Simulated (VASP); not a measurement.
## Quasiparticle energies of Al2O3 in VASP

How does the gap of Al2O3 change from the starting functional to GW? The cell has space group R-3, a computed entry that need not be the common form of this compound. The start is a computed cell from the Materials Project.

Main program and level: VASP 6.6.1; LDA; plane waves and PAW (Al, O), in the first sound run; inputs show where later runs differ.

## (1) Set-up

The structure is trigonal, space group R-3 (No. 148). Conventional cell: a = 4.798 Å, b = 4.798 Å, c = 13.388 Å, α = 90.00°, β = 90.00°, γ = 120.00°. Nearest to Al lie 6 O at 1.91 Å. Al has 6 O at 1.92 Å nearest. Nearest to Al lie 6 O at 1.83 to 2.00 Å. Nearest to O lie 4 Al at 1.83 to 2.00 Å. Farther neighbours and most contacts between anions are not listed.

## (2) Relaxation

The atoms are relaxed first inside the given cell, which is kept (ISIF = 2), since band edges depend on the positions.

The input, INCAR:

```
SYSTEM = Al2O3
PREC = Accurate
ENCUT = 520
EDIFF = 1E-06
NELM = 100
ISMEAR = 0
SIGMA = 0.05
LREAL = .FALSE.
ALGO = Normal
GGA = CA
NBANDS = 34
LWAVE = .FALSE.
LCHARG = .FALSE.
KPAR = 4
IBRION = 2
NSW = 60
ISIF = 2
EDIFFG = -0.01
```

The input, POSCAR:

```
Al2O3
1.0
    2.3988000139      1.3849478338      4.4627087000
   -2.3988000139      1.3849478338      4.4627087000
    0.0000000000     -2.7698956675      4.4627087000
Al O
4 6
Direct
    0.0000000000      0.0000000000      0.0000000000
    0.5000000000      0.5000000000      0.5000000000
    0.6931981500      0.6931981500      0.6931981500
    0.3068018500      0.3068018500      0.3068018500
    0.3960377100      0.1079725200      0.7203614700
    0.8920274800      0.2796385300      0.6039622900
    0.2796385300      0.6039622900      0.8920274800
    0.7203614700      0.3960377100      0.1079725200
    0.1079725200      0.7203614700      0.3960377100
    0.6039622900      0.8920274800      0.2796385300
```

The input, KPOINTS:

```
Automatic mesh
0
Gamma
5 5 5
0 0 0
```

The projector-augmented-wave data sets are Al and O (PBE family, release 64).

Command:

```bash
mpirun -np 4 vasp_std
```

Log:

```text
[banner, memory and clock lines left out]
running    4 mpi-ranks, on    1 nodes
 distrk:  each k-point on    1 cores,    4 groups
 distr:  one band on    1 cores,    1 groups

 POSCAR found type information on POSCAR AlO
 POSCAR found :  2 types and      10 ions
|                                                                             |
|               ----> ADVICE to this user running VASP <----                  |
|                                                                             |
|     You enforced a specific xc type in the INCAR file but a different       |
|     [... a line on the potential file left out ...]
|     I HOPE YOU KNOW WHAT YOU ARE DOING!                                     |
|                                                                             |

 LDA part: xc-table for (Slater(with rela. corr.)+CA(PZ))
 , standard interpolation
 POSCAR, INCAR and KPOINTS ok, starting setup
 FFT: planning ... GRIDC
 FFT: planning ... GRID_SOFT
 FFT: planning ... GRID
 WAVECAR not read
 entering main loop
       N       E                     dE             d eps       ncg     rms          rms(c)
DAV:   1     0.221590641267E+03    0.22159E+03   -0.25049E+04  1604   0.132E+03
DAV:   2    -0.770363360592E+02   -0.29863E+03   -0.28918E+03  2000   0.291E+02
DAV:   3    -0.899664346320E+02   -0.12930E+02   -0.12889E+02  2016   0.622E+01
DAV:   4    -0.900857851714E+02   -0.11935E+00   -0.11926E+00  1952   0.680E+00
DAV:   5    -0.900875930583E+02   -0.18079E-02   -0.18075E-02  1992   0.833E-01    0.162E+01
DAV:   6    -0.826043666966E+02    0.74832E+01   -0.27019E+01  1904   0.274E+01    0.542E+00
DAV:   7    -0.824600814227E+02    0.14429E+00   -0.74294E-01  1976   0.444E+00    0.307E+00
DAV:   8    -0.823713108727E+02    0.88771E-01   -0.11970E-01  1976   0.249E+00    0.581E-01
DAV:   9    -0.823680041067E+02    0.33068E-02   -0.17888E-02  1992   0.711E-01    0.283E-01
DAV:  10    -0.823680256425E+02   -0.21536E-04   -0.70650E-04  1888   0.172E-01    0.137E-01
DAV:  11    -0.823680132338E+02    0.12409E-04   -0.30695E-04  1968   0.102E-01    0.466E-02
DAV:  12    -0.823680159849E+02   -0.27511E-05   -0.13456E-05  1936   0.230E-02    0.933E-03
DAV:  13    -0.823680145858E+02    0.13991E-05   -0.71484E-06  1824   0.153E-02    0.147E-03
DAV:  14    -0.823680145864E+02   -0.63619E-09   -0.14896E-07   992   0.248E-03
   1 F= -.82368015E+02 E0= -.82368015E+02  d E =-.823680E+02
 curvature:   0.00 expect dE= 0.000E+00 dE for cont linesearch  0.000E+00
 trial: gam= 0.00000 g(F)=  0.179E-02 g(S)=  0.000E+00 ort = 0.000E+00 (trialstep = 0.100E+01)
 search vector abs. value=  0.179E-02
 bond charge predicted
       N       E                     dE             d eps       ncg     rms          rms(c)
DAV:   1    -0.823684215217E+02   -0.40694E-03   -0.45469E-01  1574   0.415E+00    0.984E-02
DAV:   2    -0.823691342843E+02   -0.71276E-03   -0.93587E-03  1984   0.554E-01    0.572E-02
DAV:   3    -0.823690437181E+02    0.90566E-04   -0.86514E-05  1926   0.731E-02    0.333E-02
DAV:   4    -0.823690118916E+02    0.31826E-04   -0.11229E-04  1912   0.751E-02    0.600E-03
DAV:   5    -0.823690142451E+02   -0.23535E-05   -0.24470E-05  1856   0.292E-02    0.300E-03
DAV:   6    -0.823690141818E+02    0.63375E-07   -0.36615E-07  1184   0.372E-03
   2 F= -.82369014E+02 E0= -.82369014E+02  d E =-.999595E-03
[...]
3 F= -.82369029E+02 E0= -.82369029E+02  d E =-.101400E-02
 curvature:  -0.57 expect dE=-0.132E-03 dE for cont linesearch -0.503E-07
 trial: gam= 0.13712 g(F)=  0.232E-03 g(S)=  0.000E+00 ort =-0.126E-04 (trialstep = 0.103E+01)
 search vector abs. value=  0.262E-03
 bond charge predicted
       N       E                     dE             d eps       ncg     rms          rms(c)
DAV:   1    -0.823690794600E+02   -0.50298E-04   -0.49025E-02  1568   0.136E+00    0.352E-02
DAV:   2    -0.823691369588E+02   -0.57499E-04   -0.94318E-04  2024   0.177E-01    0.196E-02
DAV:   3    -0.823691260440E+02    0.10915E-04   -0.14301E-05  1926   0.282E-02    0.109E-02
DAV:   4    -0.823691239569E+02    0.20871E-05   -0.10701E-05  1976   0.214E-02    0.269E-03
DAV:   5    -0.823691241177E+02   -0.16077E-06   -0.17375E-06  1110   0.789E-03
   4 F= -.82369124E+02 E0= -.82369124E+02  d E =-.955272E-04
 trial-energy change:   -0.000096  1 .order   -0.000097   -0.000237    0.000044
 step:   0.8670(harm=  0.8670)  dis= 0.00125  next Energy=   -82.369129 (dE=-0.100E-03)
 reached required accuracy - stopping structural energy minimisation
```

Run time: 21 s. Hardware: 4 MPI ranks of Intel Xeon 6975P-C (Granite Rapids), shared host; peak memory 0.87 GiB.

The logs omit lines about the potential files and the build; timing stands in the text.

Parts of OUTCAR (step 2):

```text
ion  position               nearest neighbor table
   1  0.000  0.000  0.000-   7 1.91   8 1.91   6 1.91   9 1.91   5 1.91  10 1.91   3 2.79   3 2.79
                             4 2.79   4 2.79   3 2.79   4 2.79
   2  0.500  0.500  0.500-   7 1.92   8 1.92   6 1.92   9 1.92   5 1.92  10 1.92   3 2.59   4 2.59
                             4 3.35   3 3.35   4 3.35   4 3.35   3 3.35   3 3.35
   3  0.693  0.693  0.693-   5 1.83   8 1.83   9 1.83  10 2.00   6 2.00   7 2.00   2 2.59   1 2.79
                             1 2.79   1 2.79   4 2.86   4 2.86   4 2.86   2 3.35   2 3.35   2 3.35
   4  0.307  0.307  0.307-  10 1.83   7 1.83   6 1.83   5 2.00   9 2.00   8 2.00   2 2.59   1 2.79
                             1 2.79   1 2.79   3 2.86   3 2.86   3 2.86   2 3.35   2 3.35   2 3.35
   5  0.396  0.108  0.720-   3 1.83   1 1.91   2 1.92   4 2.00
   6  0.892  0.280  0.604-   4 1.83   1 1.91   2 1.92   3 2.00
   7  0.280  0.604  0.892-   4 1.83   1 1.91   2 1.92   3 2.00
   8  0.720  0.396  0.108-   3 1.83   1 1.91   2 1.92   4 2.00
   9  0.108  0.720  0.396-   3 1.83   1 1.91   2 1.92   4 2.00
  10  0.604  0.892  0.280-   4 1.83   1 1.91   2 1.92   3 2.00

  LATTYP: Found a trigonal (rhomboedric) cell.
 ALAT       =     5.2524366679
 COS(alpha) =     0.5828459811

 Subroutine GETGRP returns: Found  6 space group operations
 (whereof  6 operations were pure point group operations)

The static configuration has the point symmetry S_6 .

 Found     23 irreducible k-points:

   k-points           NKPTS =     23   k-points in BZ     NKDIM =     23   number of bands    NBANDS=     34

   dimension x,y,z NGX =    40 NGY =   40 NGZ =   40
   dimension x,y,z NGXF=    80 NGYF=   80 NGZF=   80

   ENCUT  =  520.0 eV  38.22 Ry    6.18 a.u.   9.77  9.77  9.77*2*pi/ulx,y,z

   NELECT =      48.0000    total number of electrons

 k-points in reciprocal lattice and weights: Automatic mesh
   0.00000000  0.00000000  0.00000000       0.008
   0.20000000  0.00000000  0.00000000       0.048
   0.40000000  0.00000000  0.00000000       0.048
   0.20000000  0.20000000  0.00000000       0.048
   0.40000000  0.20000000  0.00000000       0.048
  -0.40000000 -0.00000000 -0.20000000       0.048
  -0.40000000  0.20000000 -0.00000000       0.048
   0.40000000  0.00000000 -0.20000000       0.048
  -0.20000000  0.20000000  0.00000000       0.048
[...]
0.40000000  0.40000000  0.40000000       0.016
  -0.40000000  0.40000000  0.40000000       0.048

 average (electrostatic) potential at core
       1 -71.5887       2 -71.6554       3 -71.6160       4 -71.6160       5 -67.5686
       6 -67.5686       7 -67.5686       8 -67.5686       9 -67.5686      10 -67.5686

 E-fermi :   5.3447

 k-point     1 :       0.0000    0.0000    0.0000
  band No.  band energies     occupation
    ...
     20       4.3415      2.00000
     21       4.3415      2.00000
     22       5.0531      2.00000
     23       5.0951      2.00000
     24       5.0951      2.00000
     25      11.1067      0.00000
     26      13.9273      0.00000
     27      15.7618      0.00000
     28      16.5898      0.00000
     29      16.6453      0.00000
    ...

 k-point     2 :       0.2000    0.0000    0.0000
  band No.  band energies     occupation
    ...
     20       4.1428      2.00000
     21       4.2091      2.00000
     22       4.7114      2.00000
     23       5.0304      2.00000
     24       5.0806      2.00000
     25      11.9245      0.00000
     26      14.4593      0.00000
     27      15.1346      0.00000
     28      15.9222      0.00000
     29      16.2869      0.00000
    ...

 k-point     3 :       0.4000    0.0000    0.0000
  band No.  band energies     occupation
    ...
     20       3.9949      2.00000
     21       4.2181      2.00000
     22       4.3442      2.00000
     23       4.9003      2.00000
     24       4.9371      2.00000
     25      13.4475      0.00000
     26      14.4342      0.00000
     27      14.6633      0.00000
     28      14.9342      0.00000
     29      16.2666      0.00000
    ...

  Total       -1.2504485     -1.2504485     -1.3052120     -0.0000000     -0.0000000     -0.0000000
  in kB      -22.5215955    -22.5215955    -23.5079293     -0.0000000     -0.0000000     -0.0000000
  external PRESSURE =     -22.8503734 kB  Pullay stress =       0.0000000 kB

  energy-cutoff  :      520.00
  volume of cell :       88.96
      direct lattice vectors                 reciprocal lattice vectors
     2.398800014  1.384947834  4.462708700     0.208437551  0.120341476  0.074693052
    -2.398800014  1.384947834  4.462708700    -0.208437551  0.120341476  0.074693052
     0.000000000 -2.769895668  4.462708700     0.000000000 -0.240682952  0.074693052

 POSITION                                       TOTAL-FORCE (eV/Angst)
 -----------------------------------------------------------------------------------
     -0.00000     -2.76990      4.46271        -0.000000     -0.000000      0.000000
      0.00000      0.00000      6.69406        -0.000000     -0.000000      0.000000
      0.00000      0.00000      9.28349        -0.000000      0.000000      0.006715
      0.00000      0.00000      4.10464        -0.000000     -0.000000     -0.006715
      0.68692     -1.29570      5.46226        -0.000363      0.001032      0.009555
      1.46557     -0.05297      7.92587        -0.001076      0.000201     -0.009555
     -0.77866     -1.24274      7.92587         0.000712      0.000831     -0.009555
      0.77866      1.24274      5.46226        -0.000712     -0.000831      0.009555
     -1.46557      0.05297      5.46226         0.001076     -0.000201      0.009555
     -0.68692      1.29570      7.92587         0.000363     -0.001032     -0.009555
 -----------------------------------------------------------------------------------
    total drift:                                0.000000      0.000000      0.000000

  FREE ENERGIE OF THE ION-ELECTRON SYSTEM (eV)
  ---------------------------------------------------
  free  energy   TOTEN  =       -82.3691241177 eV

  energy  without entropy=      -82.3691241177  energy(sigma->0) =      -82.36912412

 reached required accuracy - stopping structural energy minimisation

[... 3 further parts left out ...]
```

The PAW data sets were made with PBE, though LDA sets exist; this is a small mismatch. The run keeps the 6 symmetry operations of its start, so it cannot find a distortion of lower symmetry.

No atom moved by 0.005 Å in the relaxation.

This step gave:

```
free energy (TOTEN) : -82.3691 eV
Fermi energy        : 5.345 eV
pressure            : -2.285 GPa
```

At LDA, with these data sets, the largest force is down to 0.0096 eV/Å.

(Part 1 of 6 ends here.)

[Lines on the potential files, build, host, timing and source positions are cut from VASP's logs without a mark.]

[Logs are printed without paths, hosts, clocks, repeated set-up lines and the standing remarks that a program may print on its own settings, such as how far it seeks lower states.]

[Hosts, paths, dates, database ids (printed as entryN), source tags and the programs' standing remarks are cut or masked in the printed files.]

[Pressures printed for these runs are not shown converged in the cutoff: they can be off by several GPa and have the wrong sign.]

[In band tables of VASP the shares of atoms and orbitals are scaled to a sum of 1 inside the atoms' spheres.]
